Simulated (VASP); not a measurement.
**The (1 0 0) face of NbRh: relaxation and electronic structure**

How does the (1 0 0) face of NbRh behave as a surface? The start is a cell from a database of measured crystal structures.

Main program and level: VASP 6.6.1; PBEsol with D3(BJ); plane waves and PAW (Rh_pv, Nb_sv), in the first sound run; inputs show where later runs differ.

This is a report of a sequence of runs, with most program output left out.

## Step 1: The starting structure

Symmetry: Pmma, No. 51, orthorhombic system. Conventional cell: a = 4.510 Å, b = 2.813 Å, c = 4.808 Å, α = 90.00°, β = 90.00°, γ = 90.00°. Nearest to Rh lie 8 Nb at 2.74 to 2.83 Å and 4 Rh at 2.80 to 2.81 Å. Nearest to Nb lie 8 Rh at 2.74 to 2.83 Å and 4 Nb at 2.81 to 2.85 Å. Farther neighbours are not listed.

Coordinates:

```cif
data_structure
_symmetry_space_group_name_H-M 'Pmma'
_symmetry_Int_Tables_number 51
_cell_length_a 4.5100
_cell_length_b 2.8130
_cell_length_c 4.8080
_cell_angle_alpha 90.000
_cell_angle_beta 90.000
_cell_angle_gamma 90.000
_cell_volume 61.00
loop_
_atom_site_label
_atom_site_type_symbol
_atom_site_symmetry_multiplicity
_atom_site_Wyckoff_symbol
_atom_site_fract_x
_atom_site_fract_y
_atom_site_fract_z
_atom_site_occupancy
Rh1 Rh 2 f 0.75000 0.50000 0.32800 1
Nb1 Nb 2 e 0.75000 0.00000 0.81800 1
```

## Step 2: The bulk reference

The surface energy counts from the bulk crystal, run with the slab's cutoff and functional on a dense mesh.

INCAR

```
SYSTEM = NbRh
PREC = Normal
ENCUT = 300
EDIFF = 1E-05
NELM = 120
ISMEAR = 1
SIGMA = 0.05
LREAL = .FALSE.
ALGO = Fast
GGA = PS
IVDW = 12
NBANDS = 34
LORBIT = 11
LWAVE = .FALSE.
LCHARG = .FALSE.
KPAR = 2
```

POSCAR

```
NbRh
1.0
    4.5100000000      0.0000000000      0.0000000000
    0.0000000000      2.8130000000      0.0000000000
    0.0000000000      0.0000000000      4.8080000000
Rh Nb
2 2
Direct
    0.7500000000      0.5000000000      0.3280000000
    0.2500000000      0.5000000000      0.6720000000
    0.7500000000      0.0000000000      0.8180000000
    0.2500000000      0.0000000000      0.1820000000
```

KPOINTS

```
Automatic mesh
0
Gamma
7 12 7
0 0 0
```

PAW data sets: Rh_pv and Nb_sv (PBE family, release 64).

Launch:

```bash
$ mpirun -np 2 vasp_std
```

Wall time 42 s (2 MPI ranks of AMD EPYC 7R43, shared host); peak memory 0.31 GiB; 82 s of CPU time.

The PAW data sets were made with PBE, which is usual practice but a small mismatch for other functionals. Dispersion corrections of this kind ignore metallic screening and tend to overbind metals.

Numbers from this step:

```
electronic cycles                               : 17
electrons                                       : 56
free energy (TOTEN)                             : -42.52 eV
Fermi energy                                    : 12.14 eV
labelled metallic, from the levels on this mesh : yes
```

Force by atom:

| atom | x (eV/Å) | y (eV/Å) | z (eV/Å) | size |
| --- | --- | --- | --- | --- |
| Rh1 | 0.000 | 0.000 | -0.702 | 0.702 |
| Rh2 | 0.000 | 0.000 | 0.702 | 0.702 |
| Nb3 | 0.000 | 0.000 | -0.418 | 0.418 |
| Nb4 | 0.000 | 0.000 | 0.418 | 0.418 |

The bulk cell was not relaxed and keeps forces of up to 0.70 eV/Å. A relaxed slab gains this strain too, so surface energies counted from it come out too low.

Energy at zero smearing: -42.52060 eV.

## Step 3: Surface relaxation

This step: PBEsol with D3(BJ); plane waves and PAW (Nb_sv, Rh_pv) (VASP 6.6.1).

System of this step: NbRh. The cell holds 12 atoms: 6 Nb and 6 Rh. Its edges and angles: a = 2.813 Å, b = 4.808 Å, c = 26.275 Å, α = 90.0°, β = 90.0°, γ = 90.0°. It derives from NbRh. The (1 0 0) slab of NbRh, cut from the database cell. Vacuum lies along c.

The free atoms relax, while those held by selective dynamics keep their cut positions.

Edit INCAR of step 2 so:

```diff
@@ -11,3 +11,3 @@
 IVDW = 12
-NBANDS = 34
+NBANDS = 104
 LORBIT = 11
@@ -16 +16,10 @@
 KPAR = 2
+IBRION = 2
+NSW = 40
+ISIF = 2
+EDIFFG = -0.03
+POTIM = 0.4
+MAXMIX = 40
+IDIPOL = 3
+LDIPOL = .TRUE.
+DIPOL = 0.5 0.5 0.5
```

POSCAR

```
NbRh
1.0
    2.8130000000      0.0000000000      0.0000000000
    0.0000000000      4.8080000000      0.0000000000
    0.0000000000      0.0000000000     26.2750000000
Nb Rh
6 6
Selective dynamics
Direct
    0.0000000000      0.1820000000      0.2854424400  F F F
    0.0000000000      0.8180000000      0.3712654600  F F F
    0.0000000000      0.1820000000      0.4570884900  F F F
    0.0000000000      0.8180000000      0.5429115100  T T T
    0.0000000000      0.1820000000      0.6287345400  T T T
    0.0000000000      0.8180000000      0.7145575600  T T T
    0.5000000000      0.6720000000      0.2854424400  F F F
    0.5000000000      0.3280000000      0.3712654600  F F F
    0.5000000000      0.6720000000      0.4570884900  F F F
    0.5000000000      0.3280000000      0.5429115100  T T T
    0.5000000000      0.6720000000      0.6287345400  T T T
    0.5000000000      0.3280000000      0.7145575600  T T T
```

KPOINTS

```
Automatic mesh
0
Gamma
7 4 1
0 0 0
```

The projector-augmented-wave data sets are Nb_sv and Rh_pv (PBE family, release 64).

Launch:

```bash
$ mpirun -np 2 vasp_std
```

The job ended after 28 min (2 MPI ranks; peak memory 0.48 GiB).

The run keeps the 2 symmetry operations of its start, so it cannot find a distortion of lower symmetry.

The steps of the relaxation (22 of 38):

| step | energy less that of the first step (eV) | largest force (eV/Å) |
| --- | --- | --- |
| 1 | 0.0000 | 1.0116 |
| 3 | -0.1406 | 0.4494 |
| 5 | -0.1785 | 0.1764 |
| 6 | -0.1790 | 0.2144 |
| 8 | -0.1895 | 0.0818 |
| 10 | -0.1916 | 0.0820 |
| 12 | -0.1950 | 0.1090 |
| 13 | -0.1978 | 0.0712 |
| 15 | -0.1987 | 0.1276 |
| 17 | -0.2018 | 0.1064 |
| 19 | -0.2024 | 0.1263 |
| 20 | -0.2050 | 0.0848 |
| 22 | -0.2084 | 0.0979 |
| 24 | -0.2093 | 0.0895 |
| 26 | -0.2126 | 0.0964 |
| 27 | -0.2139 | 0.0677 |
| 29 | -0.2157 | 0.0610 |
| 31 | -0.2167 | 0.0346 |
| 33 | -0.2169 | 0.0459 |
| 34 | -0.2170 | 0.0373 |
| 36 | -0.2170 | 0.0407 |
| 38 | -0.2173 | 0.0292 |

The atoms that moved most (Å):

| atom | dx | dy | dz | length |
| --- | --- | --- | --- | --- |
| Rh12 | 0.000 | -0.267 | -0.157 | 0.309 |
| Nb6 | 0.000 | -0.252 | -0.024 | 0.253 |
| Nb4 | 0.000 | -0.098 | -0.052 | 0.111 |
| Nb5 | 0.000 | 0.058 | -0.088 | 0.105 |
| Rh10 | 0.000 | -0.094 | -0.002 | 0.094 |
| Rh11 | 0.000 | 0.078 | 0.037 | 0.086 |

Final coordinates:

```cif
data_structure
_symmetry_space_group_name_H-M 'P 1'
_symmetry_Int_Tables_number 1
_cell_length_a 2.8130
_cell_length_b 4.8080
_cell_length_c 26.2750
_cell_angle_alpha 90.000
_cell_angle_beta 90.000
_cell_angle_gamma 90.000
_cell_volume 355.37
loop_
_atom_site_label
_atom_site_type_symbol
_atom_site_fract_x
_atom_site_fract_y
_atom_site_fract_z
_atom_site_occupancy
Nb1 Nb 0.00000 0.18200 0.28544 1
Nb2 Nb 0.00000 0.81800 0.37127 1
Nb3 Nb 0.00000 0.18200 0.45709 1
Nb4 Nb 0.00000 0.79755 0.54095 1
Nb5 Nb 0.00000 0.19403 0.62540 1
Nb6 Nb 0.00000 0.76553 0.71364 1
Rh7 Rh 0.50000 0.67200 0.28544 1
Rh8 Rh 0.50000 0.32800 0.37127 1
Rh9 Rh 0.50000 0.67200 0.45709 1
Rh10 Rh 0.50000 0.30841 0.54284 1
Rh11 Rh 0.50000 0.68812 0.63014 1
Rh12 Rh 0.50000 0.27257 0.70857 1
```

Numbers from this step:

```
electronic cycles       : 336
electrons               : 168
free energy (TOTEN)     : -121.8273 eV
energy at zero smearing : -121.8266 eV
Fermi energy            : 4.182 eV
dipole moment           : 0, 0, -0.01213 e·Å
```

The run ended after 38 ionic steps, 0.217 eV below its first step, once the forces on the free atoms met EDIFFG = -0.03.

Only the dipole across the slab is computed (IDIPOL = 3); zeros along the plane are no results.

## Step 4: Vacuum level and density of states

A static run writes the electrostatic potential without exchange and correlation (LVHAR), which is flat in the vacuum and gives the level to count from. The dipole correction cancels the field that unlike faces would set up across the vacuum.

INCAR

```
SYSTEM = NbRh
PREC = Normal
ENCUT = 300
EDIFF = 1E-06
NELM = 120
ISMEAR = 1
SIGMA = 0.05
LREAL = .FALSE.
ALGO = Fast
GGA = PS
IVDW = 12
NBANDS = 120
LORBIT = 11
LWAVE = .TRUE.
LCHARG = .TRUE.
IDIPOL = 3
LDIPOL = .TRUE.
DIPOL = 0.5 0.5 0.499
LVHAR = .TRUE.
LVACPOTAV = .TRUE.
LELF = .TRUE.
NEDOS = 1500
```

POSCAR

```
NbRh
1.0
    2.8130000000      0.0000000000      0.0000000000
    0.0000000000      4.8080000000      0.0000000000
    0.0000000000      0.0000000000     26.2750000000
Nb Rh
6 6
Direct
    0.0000000000      0.1820000000      0.2854424400
    0.0000000000      0.8180000000      0.3712654600
    0.0000000000      0.1820000000      0.4570884900
    0.0000000000      0.7975519970      0.5409500148
    0.0000000000      0.1940340450      0.6253983463
    0.0000000000      0.7655314720      0.7136356618
    0.5000000000      0.6720000000      0.2854424400
    0.5000000000      0.3280000000      0.3712654600
    0.5000000000      0.6720000000      0.4570884900
    0.5000000000      0.3084091704      0.5428371040
    0.5000000000      0.6881229144      0.6301369755
    0.5000000000      0.2725705425      0.7085713658
```

KPOINTS is that of step 3.

KPOINTS_OPT

```
Line mode
14
Line-mode
Reciprocal
  0.00000000   0.00000000   0.00000000 GAMMA
  0.50000000   0.00000000   0.00000000 X

  0.50000000   0.00000000   0.00000000 X
  0.50000000   0.50000000   0.00000000 S

  0.50000000   0.50000000   0.00000000 S
  0.00000000   0.50000000   0.00000000 Y

  0.00000000   0.50000000   0.00000000 Y
  0.00000000   0.00000000   0.00000000 GAMMA

  0.00000000   0.00000000   0.00000000 GAMMA
  0.50000000   0.50000000   0.00000000 S
```

Launch:

```bash
$ mpirun -np 2 vasp_std
```

It took 10 min on 2 MPI ranks; peak memory 0.52 GiB; 20 min of CPU time.

Numbers from this step:

| Item | Value |
| --- | --- |
| electronic cycles | 36 |
| energy at zero smearing | -121.8265 eV |
| DOS at the Fermi level | 13.16 states/eV/cell |
| dipole moment | 0, 0, -0.01238 e·Å |
| vacuum levels | 8.58, 8.745 eV |
| work functions of the upper and lower face | 4.398, 4.563 eV |

The electronic bands at the labelled points (eV, zero at the Fermi level; # counts the bands kept):

| point | #39 | #40 | #41 | #42 | #43 | #44 | #45 | #46 |
| --- | --- | --- | --- | --- | --- | --- | --- | --- |
| Γ | -0.75 | -0.67 | -0.57 | -0.27 | 0.07 | 0.22 | 0.35 | 0.60 |
| 0.46 of the way | -0.54 | -0.26 | -0.19 | 0.02 | 0.05 | 0.27 | 0.39 | 0.60 |
| X | -0.79 | -0.71 | -0.49 | -0.28 | 0.01 | 0.01 | 0.15 | 0.43 |
| 0.46 of the way | 0.04 | 0.08 | 0.38 | 0.41 | 0.50 | 0.57 | 0.73 | 0.81 |
| S | 0.70 | 0.80 | 0.93 | 1.19 | 1.23 | 1.38 | 1.45 | 1.51 |
| 0.54 of the way | -0.40 | -0.23 | 0.01 | 0.08 | 0.29 | 0.48 | 0.57 | 0.64 |
| Y | -1.16 | -1.14 | -1.07 | -0.95 | -0.89 | -0.83 | -0.79 | -0.69 |
| 0.46 of the way | -0.97 | -0.85 | -0.77 | -0.69 | -0.65 | -0.49 | -0.42 | -0.19 |
| Γ | -0.75 | -0.67 | -0.57 | -0.27 | 0.07 | 0.22 | 0.35 | 0.60 |
| 0.54 of the way | -0.35 | -0.25 | -0.15 | 0.11 | 0.20 | 0.39 | 0.61 | 0.75 |
| S | 0.70 | 0.80 | 0.93 | 1.19 | 1.23 | 1.38 | 1.45 | 1.51 |

Of the projections kept (Nb, Rh), the largest for each band there; the rest of the weight can lie on other orbitals:

| point | #39 | #40 | #41 | #42 | #43 | #44 | #45 | #46 |
| --- | --- | --- | --- | --- | --- | --- | --- | --- |
| Γ | Nb 0.64 | Rh 0.97 | Nb 0.63 | Nb 0.60 | Nb 0.75 | Nb 0.61 | Nb 0.54 | Nb 0.58 |
| X | Nb 0.68 | Rh 0.61 | Rh 0.55 | Nb 0.84 | Nb 0.84 | Rh 0.62 | Rh 0.60 | Nb 0.86 |
| S | Nb 0.68 | Rh 0.75 | Rh 0.76 | Nb 0.80 | Rh 0.78 | Rh 0.75 | Rh 0.71 | Rh 0.78 |
| Y | Rh 0.97 | Nb 0.61 | Rh 0.97 | Rh 0.98 | Nb 0.66 | Nb 0.58 | Nb 0.63 | Rh 0.97 |
| Γ | Nb 0.64 | Rh 0.97 | Nb 0.63 | Nb 0.60 | Nb 0.75 | Nb 0.61 | Nb 0.54 | Nb 0.58 |
| S | Nb 0.68 | Rh 0.75 | Rh 0.76 | Nb 0.80 | Rh 0.78 | Rh 0.75 | Rh 0.71 | Rh 0.78 |

The density of states has structure finer than the step of the table below, so its rows give means over 1 eV, whole bins alone (the curve runs from -12.0 to 7.88 eV). Peaks (eV: height): total -4.9: 21.9, -3.4: 22.9, -2.2: 23.2, -1.9: 21.9; Nb s -5.2: 0.627, -4.9: 0.655, -4.6: 0.607, -4.4: 0.562; Nb p 0.1: 0.336, 2.9: 0.439, 6.2: 0.35, 6.9: 0.530; Nb d 2.2: 9.07, 3.0: 8.03, 3.4: 9.17, 3.6: 9.61; Rh s -5.5: 1.14, -5.2: 1.22, -5.0: 1.59, -4.7: 1.21.

Means over bins of 0.096 eV. Table of density of states by energy, zero at the Fermi level; means over each step; values in states/eV/cell:

| energy (eV) | total | Nb s | Nb p | Nb d | Rh s | Rh p | Rh d |
| --- | --- | --- | --- | --- | --- | --- | --- |
| -8 | 0 | 0 | 0 | 0 | 0 | 0 | 0 |
| -7 | 0.180 | 0.0295 | 0.00155 | 4.5e-4 | 0.0562 | 0.00182 | 7.8e-4 |
| -6 | 1.02 | 0.139 | 0.0183 | 0.0183 | 0.290 | 0.0198 | 0.0403 |
| -5 | 11.8 | 0.444 | 0.135 | 1.67 | 1.00 | 0.155 | 4.84 |
| -4 | 17.6 | 0.381 | 0.213 | 2.47 | 0.521 | 0.307 | 9.53 |
| -3 | 16.0 | 0.136 | 0.230 | 2.14 | 0.229 | 0.291 | 9.80 |
| -2 | 18.0 | 0.100 | 0.248 | 2.24 | 0.335 | 0.373 | 11.5 |
| -1 | 12.3 | 0.104 | 0.169 | 3.26 | 0.238 | 0.470 | 5.36 |
| 0 | 13.4 | 0.122 | 0.243 | 5.50 | 0.115 | 0.610 | 3.31 |
| 1 | 10.8 | 0.0530 | 0.169 | 4.76 | 0.0766 | 0.307 | 3.15 |
| 2 | 10.9 | 0.0559 | 0.151 | 5.75 | 0.0714 | 0.275 | 2.51 |
| 3 | 11.6 | 0.0665 | 0.191 | 6.73 | 0.119 | 0.289 | 2.11 |
| 4 | 9.24 | 0.0941 | 0.158 | 5.41 | 0.0552 | 0.227 | 1.47 |
| 5 | 4.39 | 0.0937 | 0.141 | 1.51 | 0.0505 | 0.219 | 0.424 |
| 6 | 5.18 | 0.0929 | 0.195 | 1.32 | 0.0637 | 0.349 | 0.448 |
| 7 | 5.36 | 0.0895 | 0.206 | 1.24 | 0.0867 | 0.412 | 0.349 |

The planar average of the electrostatic potential oscillates, so the rows of the table below give means over windows of 2.23 Å about each position, cut where the curve ends. Its maxima inside the range that stand out by 2 % of the span (Å: eV): 8.7: -0.953, 10.9: -0.932, 13.1: -1.24, 15.4: -1.25, 17.6: -1.57. Its minima: 7.5: -22.6, 9.7: -22.7, 12.0: -22.6, 14.2: -22.7, 16.5: -22.7, 18.7: -22.5.

Zero at the Fermi level. The planar average of the electrostatic potential by height; means over each step:

| height (Å) | planar average of the electrostatic potential (eV) |
| --- | --- |
| 1.11 | 4.56 |
| 3.34 | 4.56 |
| 5.57 | 2.98 |
| 7.80 | -12.1 |
| 10.03 | -12.2 |
| 12.26 | -12.3 |
| 14.49 | -12.4 |
| 16.72 | -12.5 |
| 18.95 | -11.7 |
| 21.18 | 4.00 |
| 23.41 | 4.40 |
| 25.64 | 4.41 |

Density of states in the PAW spheres, an atom over height of the layer and energy from the Fermi level.

Ten even steps from '_' (0.00 states/eV) to '@' (2.76 states/eV), each cell a mean:
```
::....::..::..::==
==----==::--::::--
--::::--::::::::--
--::::::::::::--::
--::::..--..::==..
++----..++..++**..
++====..**..++@@..
======..##..**%%..
------..**..##**..
==--==..**..++++..
--====..##::****..
------..**..**++..
--++==..++::##++::
..----..**::**--..
__..::..++::++..__
________..__..____
__________________
__________________
__________________
__________________
__________________
__________________
```
Columns: height of the layer (Å) from 7.5 to 18.8 (not evenly spaced); rows upwards: energy from the Fermi level (eV) from -7.9 to 0.5.

Force by atom:

| atom | x (eV/Å) | y (eV/Å) | z (eV/Å) | size |
| --- | --- | --- | --- | --- |
| Nb1 | 0.000 | 0.158 | 0.773 | 0.789 |
| Nb2 | 0.000 | -0.283 | -0.160 | 0.325 |
| Nb3 | 0.000 | 0.187 | -0.109 | 0.217 |
| Nb4 | 0.000 | -0.004 | 0.002 | 0.005 |
| Nb5 | 0.000 | -0.020 | -0.023 | 0.031 |
| Nb6 | 0.000 | -0.008 | 0.000 | 0.008 |
| Rh7 | 0.000 | 0.381 | 0.332 | 0.505 |
| Rh8 | 0.000 | -0.799 | -0.529 | 0.958 |
| Rh9 | 0.000 | 0.437 | -0.263 | 0.510 |
| Rh10 | 0.000 | -0.017 | -0.006 | 0.018 |
| Rh11 | 0.000 | -0.008 | -0.008 | 0.012 |
| Rh12 | 0.000 | -0.023 | -0.009 | 0.025 |

ELF in the cb plane at fractional x = 0.000, with atoms of Nb within 0.2 Å of it. It is the smooth field of the valence electrons, not physical close to the nuclei.

Values, 7 rows by 16 columns, each cell a mean:
```
0.00 0.00 0.00 0.00 0.19 0.13 0.24 0.25 0.28 0.63 0.55 0.27 0.27 0.38 0.66 0.31
0.00 0.00 0.00 0.00 0.13 0.13 0.29 0.33 0.28 0.66 0.56 0.31 0.34 0.44 0.72 0.35
0.00 0.00 0.00 0.00 0.15 0.12 0.26 0.32 0.27 0.31 0.26 0.30 0.34 0.25 0.42 0.24
0.00 0.00 0.00 0.00 0.06 0.12 0.26 0.27 0.23 0.30 0.29 0.24 0.25 0.26 0.29 0.25
0.00 0.00 0.00 0.00 0.07 0.07 0.19 0.53 0.27 0.33 0.32 0.34 0.48 0.27 0.35 0.26
0.00 0.00 0.00 0.00 0.01 0.05 0.30 0.72 0.47 0.36 0.32 0.56 0.69 0.32 0.36 0.36
0.00 0.00 0.00 0.00 0.07 0.07 0.15 0.58 0.36 0.28 0.27 0.41 0.53 0.25 0.26 0.26
```
Columns run along c (16.0 Å, from fractional 0.00 to 0.61 of the cell), rows up along b (4.8 Å). Atoms in or near the plane, at fractional coordinates: Nb at (0.29, 0.18), Nb at (0.37, 0.82), Nb at (0.46, 0.18), Nb at (0.54, 0.80).

Electrostatic potential energy in the cb plane at fractional x = 0.000, with atoms of Nb within 0.2 Å of it. With pseudopotentials it is smooth inside the atoms' cores, unlike the true potential.

Values in eV, 7 rows by 16 columns, each cell a mean:
```
  9   9   9   9   9   8   6   2   1 -46 -35   2   2 -16 -49  -5
  9   9   9   9   9   9   8   6   2 -52 -41   4   5 -25 -63 -10
  9   9   9   9   9   9   8   5   5 -12  -8   5   5  -4 -25   2
  9   9   9   9   9   9   7   3   6   5   6   5   4   6   4   6
  9   9   9   9   9   8   0 -33  -8   5   5 -15 -28   4   4  -2
  9   9   9   9   8   7 -11 -63 -27   5   4 -40 -58  -1   5 -12
  9   9   9   9   9   7  -3 -43 -13  -3  -2 -22 -37   0  -1  -3
```
Columns run along c (16.0 Å, from fractional 0.00 to 0.61 of the cell; values clipped at the 3rd and 97th percentile), rows up along b (4.8 Å). Atoms in or near the plane, at fractional coordinates: Nb at (0.29, 0.18), Nb at (0.37, 0.82), Nb at (0.46, 0.18), Nb at (0.54, 0.80).

Valence density in the cb plane at fractional x = 0.000, with atoms of Nb within 0.2 Å of it. It is the smooth field of the valence electrons, not physical close to the nuclei.

Ten steps, logarithmic in the rise over the least value, from '0' (0.0 e/Å³) to '9' (7.2 e/Å³), each cell a mean:
```
00000000000000000123333346787533333334676533
00000000000000000122333357998633333346898743
00000000000000000122333357998643333347999743
00000000000000000123333346887533333346898643
00000000000000000123333334565333333334666433
00000000000000000122333223333222333223343322
00000000000000000122332222333222333222333222
00000000000000000123443223333223444322333323
00000000000000000136775333333335676433333334
00000000000000000258997533333346898643333346
00000000000000000258998533333347999743333346
00000000000000000247997533333346898643333335
00000000000000000135665434454334666433444333
```
Columns run along c (16.0 Å, from fractional 0.00 to 0.61 of the cell), rows up along b (4.8 Å). Atoms in or near the plane, at fractional coordinates: Nb at (0.29, 0.18), Nb at (0.37, 0.82), Nb at (0.46, 0.18), Nb at (0.54, 0.80).

The map of layer states is cut here 0.5 eV above the Fermi level, so it leaves out the states above that.

The vacuum level lies 4.40 eV above the Fermi level at the upper face; the two faces differ by 0.16 eV, the step that the slab's dipole of -0.012 e·Å makes.

The program found no field-free point at its default tolerance, and its printed vacuum level lies off the flat part of the planar average, by -0.01 eV at the upper face; the levels here are read from the flat part.

On this mesh the fine structure of the density of states is sampling noise, and high empty states may be cut by the number of bands.

## Step 5: Tunnelling image, filled states within 1 eV

A partial density over this window, at constant height above the top atom, is the Tersoff-Hamann picture of a tunnelling image.

INCAR

```
SYSTEM = NbRh
PREC = Normal
ENCUT = 300
EDIFF = 1E-05
NELM = 120
ISMEAR = 1
SIGMA = 0.05
LREAL = .FALSE.
ALGO = Fast
GGA = PS
IVDW = 12
NBANDS = 120
LWAVE = .FALSE.
LCHARG = .FALSE.
ISTART = 1
LPARD = .TRUE.
NBMOD = -3
EINT = -1 0
LSEPB = .FALSE.
LSEPK = .FALSE.
```

POSCAR is that of step 4.

KPOINTS is that of step 4.

The run starts from files that an earlier step left in the folder.

Launch:

```bash
$ mpirun -np 2 vasp_std
```

The job ended after 3.8 s (2 MPI ranks).

Local density of states in the window along a and b. Constant height, 2.5 Å above the top atom.

Values in units of 1e-3 e/Å³, 12 rows by 16 columns, each cell a mean:
```
2.4 2.4 2.5 2.6 2.7 2.8 2.9 2.9 2.9 2.9 2.8 2.7 2.6 2.5 2.4 2.4
2.3 2.3 2.4 2.4 2.5 2.6 2.7 2.8 2.8 2.8 2.7 2.6 2.5 2.4 2.3 2.3
2.2 2.2 2.2 2.2 2.3 2.4 2.5 2.5 2.5 2.5 2.4 2.3 2.2 2.2 2.2 2.2
1.9 1.9 1.9 1.9 2.0 2.1 2.2 2.2 2.2 2.2 2.1 2.1 2.0 1.9 1.9 1.9
1.6 1.7 1.7 1.8 1.8 1.9 2.0 2.0 2.0 2.0 1.9 1.9 1.8 1.7 1.7 1.7
1.6 1.6 1.6 1.7 1.7 1.8 1.8 1.9 1.9 1.9 1.8 1.8 1.7 1.7 1.6 1.6
1.5 1.6 1.6 1.6 1.7 1.8 1.8 1.9 1.9 1.9 1.8 1.8 1.7 1.6 1.6 1.5
1.6 1.6 1.6 1.7 1.8 1.8 1.9 2.0 2.0 1.9 1.9 1.8 1.7 1.7 1.6 1.6
1.7 1.7 1.8 1.8 1.9 2.0 2.1 2.1 2.2 2.1 2.1 2.0 1.9 1.8 1.7 1.7
1.9 1.9 2.0 2.1 2.2 2.3 2.4 2.4 2.4 2.4 2.3 2.2 2.1 2.1 2.0 1.9
2.2 2.2 2.2 2.3 2.4 2.5 2.6 2.7 2.7 2.6 2.6 2.5 2.4 2.3 2.2 2.2
2.3 2.4 2.4 2.5 2.6 2.7 2.8 2.8 2.9 2.8 2.8 2.7 2.6 2.5 2.4 2.4
```
Columns: along a (fractional) from 0 to 0.958; rows upwards: along b (fractional) from 0 to 0.975.

Partial charge density in the cb plane at fractional x = 0.000, with atoms of Nb within 0.2 Å of it. It is the smooth field of the valence electrons, not physical close to the nuclei.

Ten steps, logarithmic in the rise over the least value, from '0' (0.00 Å⁻³) to '9' (0.39 Å⁻³), each cell a mean:
```
00000000000000123445556678888776655677878766
00000000000000122344444578898765544568898865
00000000000000112344433468998765444567899865
00000000000000112334443468888754444457888865
00000000000000112334443456766544444456777654
00000000000000112334443345555444444445555544
00000000000000112344443334444444454444444444
00000000000000123456655444454445666544444444
00000000000000123568777654444457778754444446
00000000000000123579998754444468899865444457
00000000000000123578998765444568998765444557
00000000000000123468888866545678888865545567
00000000000000123457778777667777777776666667
```
Columns run along c (16.0 Å, from fractional 0.00 to 0.61 of the cell), rows up along b (4.8 Å). Atoms in or near the plane, at fractional coordinates: Nb at (0.29, 0.18), Nb at (0.37, 0.82), Nb at (0.46, 0.18), Nb at (0.54, 0.80).

Shared out to the nearest atoms, the partial charge density has 54 % on Nb; its largest share on one atom is 11 % (Nb1), and it takes 10 of the 12 atoms to pass 80 %.

Between its 5th and 95th percentile the partial density varies by a factor of 1.8, which sets the contrast of the image.

[end of part 1 of 2]

[Lines on the potential files, build, host, timing and source positions are cut from VASP's logs without a mark.]

[Logs are printed without paths, hosts, clocks, repeated set-up lines and the standing remarks that a program may print on its own settings, such as how far it seeks lower states.]

[Hosts, paths, dates, database ids (printed as entryN), source tags and the programs' standing remarks are cut or masked in the printed files.]

[In band tables of VASP the shares of atoms and orbitals are scaled to a sum of 1 inside the atoms' spheres.]

[Runs that stopped without an error message from VASP are left out.]

[VASP counts the dipole in electrons times Å, so a positive number points the physical dipole along −c.]
